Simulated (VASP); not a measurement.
# GaN (P6_3mc) in VASP: single point with r2SCAN

Aim: the single point of GaN with r2SCAN.

All numbers are computed with VASP 6.6.1; they aren't measurements. Logs are shortened: lines on timing, memory, paths and dates and some standing lists are left out, and cuts for length are marked.

**The experiment to reproduce.**

“Studying electronic properties in GaN without electrical contacts using γ-γ vs e−-γ Perturbed Angular Correlations”, 2019, pmc:6823545 quotes, for a bulk crystal of GaN: band gap 3.503 ± 0.005 eV (direct).

How close the calculation comes is told below.

## 1. The structure

The structure is hexagonal, space group P6_3mc (No. 186). The conventional cell has a = 3.180 Å, b = 3.180 Å, c = 5.166 Å, α = 90.00°, β = 90.00°, γ = 120.00°. Ga (site symmetry 3m) is surrounded by 4 N at 1.94 to 1.95 Å. N (site symmetry 3m) is surrounded by 4 Ga at 1.94 to 1.95 Å.

## 2. Single point, r2SCAN

The input, POSCAR:

```
GaN
1.0
    3.1800000000      0.0000000000      0.0000000000
   -1.5900000000      2.7539607800      0.0000000000
    0.0000000000      0.0000000000      5.1660000000
Ga N
2 2
Direct
    0.3333333333      0.6666666667      0.0000000000
    0.6666666667      0.3333333333      0.5000000000
    0.3333333333      0.6666666667      0.3750000000
    0.6666666667      0.3333333333      0.8750000000
```

The input, INCAR.step1:

```
ALGO = Normal
EDIFF = 1E-4
ENCUT = 520
GGA = PE
ISMEAR = 0
LASPH = True
LCHARG = False
LREAL = False
LWAVE = True
NBANDS = 26
NELM = 100
PREC = Accurate
SIGMA = 0.01
```

The input, INCAR.step2:

```
ALGO = Normal
EDIFF = 1E-6
ENCUT = 520
ISIF = 2
ISMEAR = 0
ISTART = 1
LASPH = True
LCHARG = True
LELF = True
LMIXTAU = True
LREAL = False
LVHAR = True
LWAVE = False
METAGGA = R2SCAN
NBANDS = 26
NELM = 100
PREC = Accurate
SIGMA = 0.01
```

The input, KPOINTS:

```
k-points
0
Gamma
  7 7 4
```

Potentials or basis: VASP PAW PBE potentials, release 64 (Ga_d, N).

Run with:

```bash
cat potpaw_PBE.64/Ga_d/POTCAR potpaw_PBE.64/N/POTCAR > POTCAR
cp INCAR.step1 INCAR
mpirun -np 1 vasp_std > vasp.out
cp INCAR.step2 INCAR
mpirun -np 1 vasp_std > vasp.out
```

OUTCAR:

```text
EDIFF = 1E-6
   ENCUT = 520
   ISIF = 2
   ISMEAR = 0
   ISTART = 1
   LASPH = True
   LREAL = False
   METAGGA = R2SCAN
   NELM = 100
   PREC = Accurate

 ion  position               nearest neighbor table
   1  0.333  0.667  0.000-   3 1.94   4 1.95   4 1.95   4 1.95
   2  0.667  0.333  0.500-   4 1.94   3 1.95   3 1.95   3 1.95
   3  0.333  0.667  0.375-   1 1.94   2 1.95   2 1.95   2 1.95
   4  0.667  0.333  0.875-   2 1.94   1 1.95   1 1.95   1 1.95

  LATTYP: Found a hexagonal cell.
 ALAT       =     3.1800000000
 C/A-ratio  =     1.6245283019

  Lattice vectors:

 A1 = (   3.1800000000,   0.0000000000,   0.0000000000)
 A2 = (  -1.5900000000,   2.7539607800,   0.0000000000)
 A3 = (   0.0000000000,   0.0000000000,   5.1660000000)

Analysis of symmetry for initial positions (statically):
=====================================================================
 Subroutine PRICEL returns:
 Original cell was already a primitive cell.

 Routine SETGRP: Setting up the symmetry group for a
 hexagonal supercell.

 Subroutine GETGRP returns: Found 12 space group operations
 (whereof  6 operations were pure point group operations)
 out of a pool of 24 trial point group operations.

The static configuration has the point symmetry C_3v.
 The point group associated with its full space group is C_6v.

Analysis of symmetry for dynamics (positions and initial velocities):
=====================================================================
 Subroutine PRICEL returns:
 Original cell was already a primitive cell.

 Routine SETGRP: Setting up the symmetry group for a
 hexagonal supercell.

 Subroutine GETGRP returns: Found 12 space group operations
 (whereof  6 operations were pure point group operations)
 out of a pool of 24 trial point group operations.

The dynamic configuration has the point symmetry C_3v.
 The point group associated with its full space group is C_6v.

 Subroutine INISYM returns: Found 12 space group operations
 (whereof  6 operations are pure point group operations),
 and found     1 'primitive' translations

----------------------------------------------------------------------------------------

                                     Primitive cell

  volume of cell :      45.2417

[... 89 lines left out ...]
   ENCUT  =  520.0 eV  38.22 Ry    6.18 a.u.   5.91  5.91  9.61*2*pi/ulx,y,z
   NELM   =    100;   NELMIN=  2; NELMDL=  0     # of ELM steps
   EDIFF  = 0.1E-05   stopping-criterion for ELM
   LREAL  =      F    real-space projection
   EDIFFG = 0.1E-04   stopping-criterion for IOM
   NSW    =      0    number of steps for IOM
   IBRION =     -1    ionic relax: 0-MD 1-quasi-New 2-CG
   NFREE  =      0    steps in history (QN), initial steepest desc. (CG)
   ISIF   =      2    stress and relaxation
   ISYM   =      2    0-nonsym 1-usesym 2-fastsym
   POTIM  = 0.5000    time-step for ionic-motion
   TEBEG  =    0.0;   TEEND  =   0.0 temperature during run
   PSTRESS=    0.0 pullay stress
   NELECT =      36.0000    total number of electrons
   NUPDOWN=      -1.0000    fix difference up-down
   EMIN   =  10.00;   EMAX   =-10.00  energy-range for DOS
   EFERMI =   0.00;   METHOD = LEGACY
   ISMEAR =     0;   SIGMA  =   0.01  broadening in eV -4-tet -1-fermi 0-gaus
   EFERMI_NEDOS =   21; number of points for ismear=-14 and -15
   IALGO  =     38    algorithm
   IMIX   =      4    mixing-type and parameters
     AMIX     =   0.40;   BMIX     =  1.00
     AMIX_MAG =   1.60;   BMIX_MAG =  1.00
  volume/ion in A,a.u.               =      11.31        76.33
  Fermi-wavevector in a.u.,A,eV,Ry     =   1.517036  2.866782 31.312427  2.301398
  Thomas-Fermi vector in A             =   2.626345
   LORBIT       =      0    0 simple, 1 ext, 2 COOP (PROOUT), +10 PAW based schemes
   METAGGA = R2SCAN    functional components
   LHFCALC =     F    Hartree Fock is set to
   AEXX    =    0.0000 exact exchange contribution
   IVDW    =     0    specifies the selected vdW correction
   LEPSILON=     F    determine dielectric tensor
   LRPA    =     F    only Hartree local field effects (RPA)
 non-spin polarized calculation
 Gauss-broadening in eV      SIGMA  =   0.01
  energy-cutoff  :      520.00
  volume of cell :       45.24
 maximum number of plane-waves:      1232
 NGX is ok and might be reduce to    24
   NGX = 11   NGY = 11   NGZ = 19

 number of electron      36.0000002 magnetization

 Free energy of the ion-electron system (eV)
  ---------------------------------------------------
  ext. energy  EPLUGINS =         0.00000000
  ---------------------------------------------------
  free energy    TOTEN  =       -43.81546087 eV

  energy without entropy =      -43.81546087  energy(sigma->0) =      -43.81546087

 E-fermi :   5.2650     XC(G=0): -12.6953

 val. band max:        5.1673357674   @ k =   0.0000   0.0000   0.0000
 cond. band min:       7.5429646021   @ k =   0.0000   0.0000   0.0000
 fundamental gap:      2.3756288347
 Fermi energy:         5.2650461911

 k-point     1 :       0.0000    0.0000    0.0000
  band No.  band energies     occupation
      1     -11.6984      2.00000
      2     -10.6680      2.00000
      3      -8.6767      2.00000
      4      -8.6539      2.00000
      5      -8.6539      2.00000
      6      -8.5825      2.00000
[... 685 lines left out ...]
     25      19.0857      0.00000
     26      19.0857      0.00000

------------------------ aborting loop because EDIFF is reached ----------------------------------------

  FORCE on cell =-STRESS in cart. coord.  units (eV):
  Direction    XX          YY          ZZ          XY          YZ          ZX
  --------------------------------------------------------------------------------------
  -------------------------------------------------------------------------------------
  Total        0.4258728      0.4258728      0.9744547      0.0000000      0.0000000      0.0000000
  in kB       15.0817319     15.0817318     34.5090479      0.0000000      0.0000000      0.0000000
  external PRESSURE =      21.5575039 kB  Pullay stress =       0.0000000 kB

 VOLUME and BASIS-vectors are now :
 -----------------------------------------------------------------------------
  energy-cutoff  :      520.00
  volume of cell :       45.24
      direct lattice vectors                 reciprocal lattice vectors
     3.180000000  0.000000000  0.000000000     0.314465409  0.181556689  0.000000000
    -1.590000000  2.753960780  0.000000000     0.000000000  0.363113377  0.000000000
     0.000000000  0.000000000  5.166000000     0.000000000  0.000000000  0.193573364

 POSITION                                       TOTAL-FORCE (eV/Angst)
 -----------------------------------------------------------------------------------
     -0.00000      1.83597      0.00000         0.000000     -0.000000     -0.136904
      1.59000      0.91799      2.58300        -0.000000      0.000000     -0.136904
     -0.00000      1.83597      1.93725         0.000000     -0.000000      0.136904
      1.59000      0.91799      4.52025         0.000000     -0.000000      0.136904
 -----------------------------------------------------------------------------------
    total drift:                                0.000002      0.000004      0.049971

  FREE ENERGIE OF THE ION-ELECTRON SYSTEM (eV)
  ---------------------------------------------------
  free  energy   TOTEN  =       -43.8154608674 eV

  energy  without entropy=      -43.8154608674  energy(sigma->0) =      -43.81546087
```

OUTCAR.step1:

```text
EDIFF = 1E-4
   ENCUT = 520
   GGA = PE
   ISMEAR = 0
[... 926 lines left out ...]
     -0.00000      1.83597      0.00000         0.000000      0.000000     -0.134172
      1.59000      0.91799      2.58300         0.000000     -0.000000     -0.134172
     -0.00000      1.83597      1.93725         0.000000     -0.000000      0.134172
      1.59000      0.91799      4.52025        -0.000000      0.000000      0.134172
 -----------------------------------------------------------------------------------
    total drift:                               -0.000001     -0.000001      0.000890

  FREE ENERGIE OF THE ION-ELECTRON SYSTEM (eV)
  ---------------------------------------------------
  free  energy   TOTEN  =       -24.2836894691 eV

  energy  without entropy=      -24.2836894691  energy(sigma->0) =      -24.28368947
```

OSZICAR.step1:

```text
N       E                     dE             d eps       ncg     rms          rms(c)
DAV:   1     0.279228424144E+03    0.27923E+03   -0.17688E+04  1386   0.259E+03
DAV:   2     0.625738993014E+01   -0.27297E+03   -0.25664E+03  1408   0.494E+02
DAV:   3    -0.272526572611E+02   -0.33510E+02   -0.33099E+02  1476   0.142E+02
DAV:   4    -0.283092144992E+02   -0.10566E+01   -0.10532E+01  1486   0.272E+01
DAV:   5    -0.283352529167E+02   -0.26038E-01   -0.26006E-01  1588   0.399E+00    0.110E+01
DAV:   6    -0.242018280678E+02    0.41334E+01   -0.99669E+00  2060   0.494E+01    0.306E+00
DAV:   7    -0.243018972729E+02   -0.10007E+00   -0.14464E+00  1326   0.903E+00    0.272E+00
DAV:   8    -0.242972578802E+02    0.46394E-02   -0.14217E-01  1976   0.516E+00    0.776E-01
DAV:   9    -0.242831473094E+02    0.14111E-01   -0.47921E-02  2034   0.375E+00    0.337E-01
DAV:  10    -0.242837559014E+02   -0.60859E-03   -0.39561E-03  1328   0.433E-01    0.696E-02
DAV:  11    -0.242836894691E+02    0.66432E-04   -0.54923E-04  1518   0.444E-01
   1 F= -.24283689E+02 E0= -.24283689E+02  d E =-.860757E-59
```

Run time: 3.5 min. Hardware: 1 thread of AMD EPYC 7R13, shared host; peak memory 0.15 GiB.

What came out:

```yaml
Free_energy: -43.8155 eV
Pressure: 2.2 GPa
Largest_force: 0.137 eV/Å
Band_gap_on_the_k_mesh: 2.38 eV, direct
```

Forces in eV/Å, atoms in the order of the input:
```
Ga   0.000  0.000 -0.137
Ga   0.000  0.000 -0.137
N    0.000  0.000  0.137
N    0.000  0.000  0.137
```

Levels at points of the mesh, in eV from the valence-band top:
| k point | band 14 | band 15 | band 16 | band 17 | band 18 | band 19 | band 20 | band 21 | band 22 | band 23 |
| --- | --- | --- | --- | --- | --- | --- | --- | --- | --- | --- |
| (0.00, 0.00, 0.00) | -1.09 | -1.09 | -0.06 | 0.00 | 0.00 | 2.38 | 4.84 | 10.00 | 10.59 | 10.59 |
| (0.00, 0.00, 0.50) | -3.95 | -0.56 | -0.56 | -0.56 | -0.56 | 4.79 | 4.79 | 9.23 | 9.23 | 11.12 |

Caveat: the PAW data sets were made with another functional, which shifts forces and pressure a little.

## 3. Comparison with measurements

Step 2. A measured gap of GaN is 3.503 eV (direct; quoted in “Studying electronic properties in GaN without electrical contacts using γ-γ vs e−-γ Perturbed Angular Correlations”, 2019, pmc:6823545); the calculated 2.38 eV misses it by -1.13 eV. Spin-orbit coupling on Ga is left out. The value is that of r2SCAN, without temperature or zero-point motion.
